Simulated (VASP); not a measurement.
# Be4AlCr (F-43m) in VASP: further runs

The runs below take Be4AlCr through single point, with PBEsol.

Program: VASP 6.6.1. These are calculated values, not measurements. Logs are shortened: lines on timing, memory, paths and dates and some standing lists are left out, and cuts for length are marked.

### 1 The cell of the first run

The structure is cubic, space group F-43m (No. 216). Conventional cell: a = 6.171 Å, b = 6.171 Å, c = 6.171 Å, α = 90.00°, β = 90.00°, γ = 90.00°. Within 2.9 Å of Be (site symmetry 3m) lie 6 Be at 2.15 to 2.21 Å and 3 Cr at 2.56 Å and 3 Al at 2.56 Å. Al (site symmetry -43m) has 12 Be at 2.56 Å and 4 Cr at 2.67 Å within 3.4 Å. Within 3.4 Å of Cr (site symmetry -43m) lie 12 Be at 2.56 Å and 4 Al at 2.67 Å.

### 2 Single point, PBEsol, collinear spin, ferromagnetic start

The input, INCAR:

```
PREC     = Accurate       # precision mode
ENCUT    = 520            # plane-wave cutoff, eV
EDIFF    = 1E-6           # SCF threshold, eV
ISMEAR   = 0              # smearing method
SIGMA    = 0.1            # smearing width, eV
LREAL    = F              # projectors in reciprocal space
LASPH    = T              # aspherical terms in the spheres
NELM     = 150            # most SCF steps
ALGO     = Fast           # electronic algorithm
ISIF     = 2              # what is computed and relaxed
LWAVE    = F              # write WAVECAR
LCHARG   = F              # write CHGCAR
ISPIN    = 2              # spin polarisation
MAGMOM   = 0 0 0 0 0 3    # initial moments
LORBIT   = 11             # projections on sites
LMAXMIX  = 4              # l up to which the mixer works
GGA      = PS             # functional
NBANDS   = 24             # bands
```

The input, KPOINTS:

```
Automatic mesh
0
Gamma
  10 10 10
```

The input, POSCAR:

```
Be4AlCr
1.0
    0.0000000000      3.0855970000      3.0855970000
    3.0855970000      0.0000000000      3.0855970000
    3.0855970000      3.0855970000      0.0000000000
Be Al Cr
4 1 1
Direct
    0.3733966700      0.3733966700      0.3733966700
    0.8798100000      0.3733966700      0.3733966700
    0.3733966700      0.3733966700      0.8798100000
    0.3733966700      0.8798100000      0.3733966700
    0.7500000000      0.7500000000      0.7500000000
    0.0000000000      0.0000000000      0.0000000000
```

Potentials or basis: VASP PAW PBE potentials, release 64 (Be, Al, Cr_pv).

Started as:

```sh
$ cat potpaw_PBE.64/Be/POTCAR potpaw_PBE.64/Al/POTCAR potpaw_PBE.64/Cr_pv/POTCAR > POTCAR
$ mpirun -np 1 vasp_std > vasp.out
```

OUTCAR:

```text
PREC = Accurate
   ENCUT = 520
   EDIFF = 1E-6
   ISMEAR = 0
   LREAL = F
   LASPH = T
   NELM = 150
   ISIF = 2
   ISPIN = 2
   LORBIT = 11
   GGA = PS

 ion  position               nearest neighbor table
   1  0.373  0.373  0.373-   2 2.15   3 2.15   4 2.15   2 2.21   4 2.21   3 2.21   6 2.56   6 2.56
                             6 2.56   5 2.56   5 2.56   5 2.56
   2  0.880  0.373  0.373-   1 2.15   3 2.15   4 2.15   4 2.21   3 2.21   1 2.21   6 2.56   6 2.56
                             6 2.56   5 2.56   5 2.56   5 2.56
   3  0.373  0.373  0.880-   1 2.15   2 2.15   4 2.15   4 2.21   2 2.21   1 2.21   6 2.56   6 2.56
                             6 2.56   5 2.56   5 2.56   5 2.56
   4  0.373  0.880  0.373-   1 2.15   2 2.15   3 2.15   2 2.21   3 2.21   1 2.21   6 2.56   6 2.56
                             6 2.56   5 2.56   5 2.56   5 2.56
   5  0.750  0.750  0.750-   2 2.56   3 2.56   4 2.56   1 2.56   1 2.56   1 2.56   4 2.56   2 2.56
                             4 2.56   3 2.56   2 2.56   3 2.56   6 2.67   6 2.67   6 2.67   6 2.67
   6  0.000  0.000  0.000-   2 2.56   4 2.56   2 2.56   3 2.56   3 2.56   4 2.56   1 2.56   1 2.56
                             1 2.56   2 2.56   3 2.56   4 2.56   5 2.67   5 2.67   5 2.67   5 2.67

  LATTYP: Found a face centered cubic cell.
 ALAT       =     6.1711940000

  Lattice vectors:

 A1 = (   0.0000000000,   3.0855970000,   3.0855970000)
 A2 = (   3.0855970000,   0.0000000000,   3.0855970000)
 A3 = (   3.0855970000,   3.0855970000,   0.0000000000)

Analysis of symmetry for initial positions (statically):
=====================================================================
 Subroutine PRICEL returns:
 Original cell was already a primitive cell.

 Routine SETGRP: Setting up the symmetry group for a
 face centered cubic supercell.

 Subroutine GETGRP returns: Found 24 space group operations
 (whereof 24 operations were pure point group operations)
 out of a pool of 48 trial point group operations.

The static configuration has the point symmetry T_d .

Analysis of symmetry for dynamics (positions and initial velocities):
=====================================================================
 Subroutine PRICEL returns:
 Original cell was already a primitive cell.

 Routine SETGRP: Setting up the symmetry group for a
 face centered cubic supercell.

 Subroutine GETGRP returns: Found 24 space group operations
 (whereof 24 operations were pure point group operations)
 out of a pool of 48 trial point group operations.

The dynamic configuration has the point symmetry T_d .

Analysis of structural, dynamic, and magnetic symmetry:
=====================================================================
 Subroutine PRICEL returns:
 Original cell was already a primitive cell.

 Routine SETGRP: Setting up the symmetry group for a
 face centered cubic supercell.
[... 156 lines left out ...]
  ext. energy  EPLUGINS =         0.00000000
  ---------------------------------------------------
  free energy    TOTEN  =       -30.79441384 eV

  energy without entropy =      -30.78964849  energy(sigma->0) =      -30.79203116

 E-fermi :   7.7511     XC(G=0): -11.1995

 val. band max:        7.7160361055   @ k =   0.5000   0.4000   0.1000
 cond. band min:       7.7532702853   @ k =  -0.3000   0.4000   0.1000
 fundamental gap:      0.0372341798
 Fermi energy:         7.7510661389

 spin component 1

 k-point     1 :       0.0000    0.0000    0.0000
  band No.  band energies     occupation
      1     -35.8850      1.00000
      2     -35.8850      1.00000
      3     -35.8850      1.00000
      4      -2.8524      1.00000
      5       4.1128      1.00000
      6       4.1128      1.00000
[... 613 lines left out ...]
     22      16.2637      0.00000
     23      16.6996      0.00000

 [... further k-points ...]

 spin component 2

 k-point     1 :       0.0000    0.0000    0.0000
  band No.  band energies     occupation
      1     -33.4177      1.00000
      2     -33.4177      1.00000
      3     -33.4177      1.00000
      4      -2.6043      1.00000
      5       4.4827      1.00000
      6       4.7752      1.00000
[... 613 lines left out ...]
     22      16.7869      0.00000
     23      16.9931      0.00000

 [... further k-points ...]

 [bands above 23 left out]

------------------------ aborting loop because EDIFF is reached ----------------------------------------

  FORCE on cell =-STRESS in cart. coord.  units (eV):
  Direction    XX          YY          ZZ          XY          YZ          ZX
  --------------------------------------------------------------------------------------
  -------------------------------------------------------------------------------------
  Total       -0.8548565     -0.8548565     -0.8548565     -0.0000000      0.0000000      0.0000000
  in kB      -23.3107479    -23.3107479    -23.3107479     -0.0000000      0.0000000      0.0000000
  external PRESSURE =     -23.3107479 kB  Pullay stress =       0.0000000 kB

 VOLUME and BASIS-vectors are now :
 -----------------------------------------------------------------------------
  energy-cutoff  :      520.00
  volume of cell :       58.76
      direct lattice vectors                 reciprocal lattice vectors
     0.000000000  3.085597000  3.085597000    -0.162043196  0.162043196  0.162043196
     3.085597000  0.000000000  3.085597000     0.162043196 -0.162043196  0.162043196
     3.085597000  3.085597000  0.000000000     0.162043196  0.162043196 -0.162043196

 POSITION                                       TOTAL-FORCE (eV/Angst)
 -----------------------------------------------------------------------------------
      2.30430      2.30430      2.30430        -0.001536     -0.001536     -0.001536
      2.30430      3.86689      3.86689        -0.001536      0.001536      0.001536
      3.86689      3.86689      2.30430         0.001536      0.001536     -0.001536
      3.86689      2.30430      3.86689         0.001536     -0.001536      0.001536
      4.62840      4.62840      4.62840        -0.000000     -0.000000     -0.000000
      0.00000      0.00000      0.00000        -0.000000     -0.000000      0.000000
 -----------------------------------------------------------------------------------
    total drift:                                0.000001      0.000001      0.000000

  FREE ENERGIE OF THE ION-ELECTRON SYSTEM (eV)
  ---------------------------------------------------
  free  energy   TOTEN  =       -30.7944138396 eV

  energy  without entropy=      -30.7896484860  energy(sigma->0) =      -30.79203116

 total charge

# of ion       s       p       d       tot
------------------------------------------
    1        0.419   0.764   0.000   1.182
    2        0.419   0.764   0.000   1.182
    3        0.419   0.764   0.000   1.182
    4        0.419   0.764   0.000   1.182
    5        0.364   0.410   0.000   0.775
    6        0.313   6.330   4.182  10.825
--------------------------------------------------
tot          2.352   9.796   4.182  16.330

 magnetization (x)

# of ion       s       p       d       tot
------------------------------------------
    1       -0.005   0.008   0.000   0.003
    2       -0.005   0.008   0.000   0.003
    3       -0.005   0.008   0.000   0.003
    4       -0.005   0.008   0.000   0.003
    5       -0.005   0.010   0.000   0.005
    6        0.026   0.080   2.479   2.585
--------------------------------------------------
tot         -0.000   0.123   2.479   2.601
```

stdout:

```text
POSCAR found type information on POSCAR BeAlCr
 POSCAR found :  3 types and       6 ions
 scaLAPACK will be used
 -----------------------------------------------------------------------------
|                                                                             |
|                                                                             |
|     You enforced a specific xc type in the INCAR file but a different       |
|     I HOPE YOU KNOW WHAT YOU ARE DOING!                                     |
|                                                                             |
 -----------------------------------------------------------------------------

 LDA part: xc-table for (Slater+PW92), standard interpolation
 POSCAR, INCAR and KPOINTS ok, starting setup
 FFT: planning ... GRIDC
 FFT: planning ... GRID_SOFT
 FFT: planning ... GRID
 WAVECAR not read
 entering main loop
```

Run time: 94 s. Hardware: 1 thread of AMD EPYC 9R45 (Zen 5), shared host; peak memory 0.24 GiB.

What came out:

```yaml
Free_energy: -30.7944 eV
Pressure: -2.3 GPa
Band_gap_on_the_k_mesh: zero (filled and empty bands overlap)
Net_moment: 3.00 μB per cell
Site_moments: Be +0.00; Al +0.01; Cr +2.58 μB
Valence_electrons_inside_the_program's_atomic_spheres: Be 1.18; Al 0.78; Cr 10.82
```

Forces on the atoms (eV/Å):
```
Be  -0.002 -0.002 -0.002
Be  -0.002  0.002  0.002
Be   0.002  0.002 -0.002
Be   0.002 -0.002  0.002
Al   0.000  0.000  0.000
Cr   0.000  0.000  0.000
```

Levels at points of the mesh, in eV from the Fermi level:
Spin up:
```tsv
k point	band 11	band 12	band 13	band 14	band 15	band 16
(0.00, 0.00, 0.00)	-0.32	-0.32	-0.32	1.98	3.02	3.02
(0.50, 0.00, 0.00)	-1.59	-1.38	-1.38	2.02	2.02	2.91
(0.50, 0.50, 0.00)	-1.38	-1.38	-0.30	0.79	4.35	5.54
```
Spin down:
```tsv
k point	band 8	band 9	band 10	band 11	band 12	band 13
(0.00, 0.00, 0.00)	-2.98	-1.18	-1.18	0.56	0.56	0.56
(0.50, 0.00, 0.00)	-2.86	-1.35	-1.35	-0.08	0.32	0.32
(0.50, 0.50, 0.00)	-3.79	-3.13	0.29	0.67	0.67	1.55
```

Caveat: the PAW data sets were made with another functional, which shifts forces and pressure a little.

### 3 Single point, PBEsol, collinear spin, ferromagnetic start (strained and its atoms moved)

The input, INCAR:

```
PREC     = Accurate       # precision mode
ENCUT    = 520            # plane-wave cutoff, eV
EDIFF    = 1E-6           # SCF threshold, eV
ISMEAR   = 0              # smearing method
SIGMA    = 0.1            # smearing width, eV
LREAL    = False          # projectors in reciprocal space
LASPH    = True           # aspherical terms in the spheres
NELM     = 150            # most SCF steps
ALGO     = Normal         # electronic algorithm
ISIF     = 2              # what is computed and relaxed
LWAVE    = False          # write WAVECAR
LCHARG   = False          # write CHGCAR
ISPIN    = 2              # spin polarisation
MAGMOM   = 0 0 0 0 0 2.68 # initial moments
LORBIT   = 11             # projections on sites
LMAXMIX  = 4              # l up to which the mixer works
GGA      = PS             # functional
NBANDS   = 24             # bands
```

KPOINTS is that of step 2.

The input, POSCAR:

```
Be4AlCr
1.0
    0.0000000000      3.1337631692      3.1337631692
    3.1337631692      0.0000000000      3.1337631692
    3.1337631692      3.1337631692      0.0000000000
Be Al Cr
4 1 1
Direct
    0.3562093911      0.3562093911      0.3562093911
    0.9313718268      0.3562093911      0.3562093911
    0.3562093911      0.3562093911      0.9313718268
    0.3562093911      0.9313718268      0.3562093911
    0.7500000000      0.7500000000      0.7500000000
    0.0000000000      0.0000000000      0.0000000000
```

Potentials or basis: VASP PAW PBE potentials, release 64 (Be, Al, Cr_pv).

Started as:

```sh
$ cat potpaw_PBE.64/Be/POTCAR potpaw_PBE.64/Al/POTCAR potpaw_PBE.64/Cr_pv/POTCAR > POTCAR
$ mpirun -np 1 vasp_std > vasp.out
```

Run time: 2 min. Hardware: 1 thread of AMD EPYC 9R45 (Zen 5), shared host; peak memory 0.28 GiB.

The run converged. Its results:

| Quantity | Value |
| --- | --- |
| Free energy | -29.4328 eV |
| Pressure | -0.1 GPa |
| Largest force | 3.819 eV/Å |
| Net moment | 2.94 μB per cell |
| Site moments | Be -0.01; Al +0.00; Cr +2.59 μB |
| Valence electrons inside the program's atomic spheres | Be 1.26; Al 0.75; Cr 10.77 |

Forces on the atoms (eV/Å):
```
Be   2.205  2.205  2.205
Be   2.205 -2.205 -2.205
Be  -2.205 -2.205  2.205
Be  -2.205  2.205 -2.205
Al   0.000  0.000  0.000
Cr   0.000  0.000  0.000
```

Levels at points of the mesh, in eV from the Fermi level:
Spin up:
| k point | band 11 | band 12 | band 13 | band 14 | band 15 | band 16 |
| --- | --- | --- | --- | --- | --- | --- |
| (0.00, 0.00, 0.00) | -0.08 | -0.08 | -0.08 | 2.44 | 2.80 | 2.80 |
| (0.50, 0.00, 0.00) | -1.53 | -1.40 | -1.40 | 2.02 | 2.02 | 2.34 |
| (0.50, 0.50, 0.00) | -1.52 | -1.48 | 0.04 | 0.20 | 3.62 | 4.56 |
Spin down:
| k point | band 7 | band 8 | band 9 | band 10 | band 11 | band 12 | band 13 | band 14 |
| --- | --- | --- | --- | --- | --- | --- | --- | --- |
| (0.00, 0.00, 0.00) | -3.07 | -3.07 | -1.03 | -1.03 | 0.76 | 0.76 | 0.76 | 2.66 |
| (0.50, 0.00, 0.00) | -2.56 | -2.56 | -1.86 | -1.86 | -0.14 | 0.36 | 0.36 | 3.32 |
| (0.50, 0.50, 0.00) | -3.77 | -3.77 | -2.77 | 0.42 | 0.42 | 0.51 | 1.89 | 1.94 |

Caveat: the cell differs from its parent crystal (strained and its atoms moved); the PAW data sets were made with another functional, which shifts forces and pressure a little.

The gap in the log of VASP goes by the Fermi energy; the results here count the filled bands.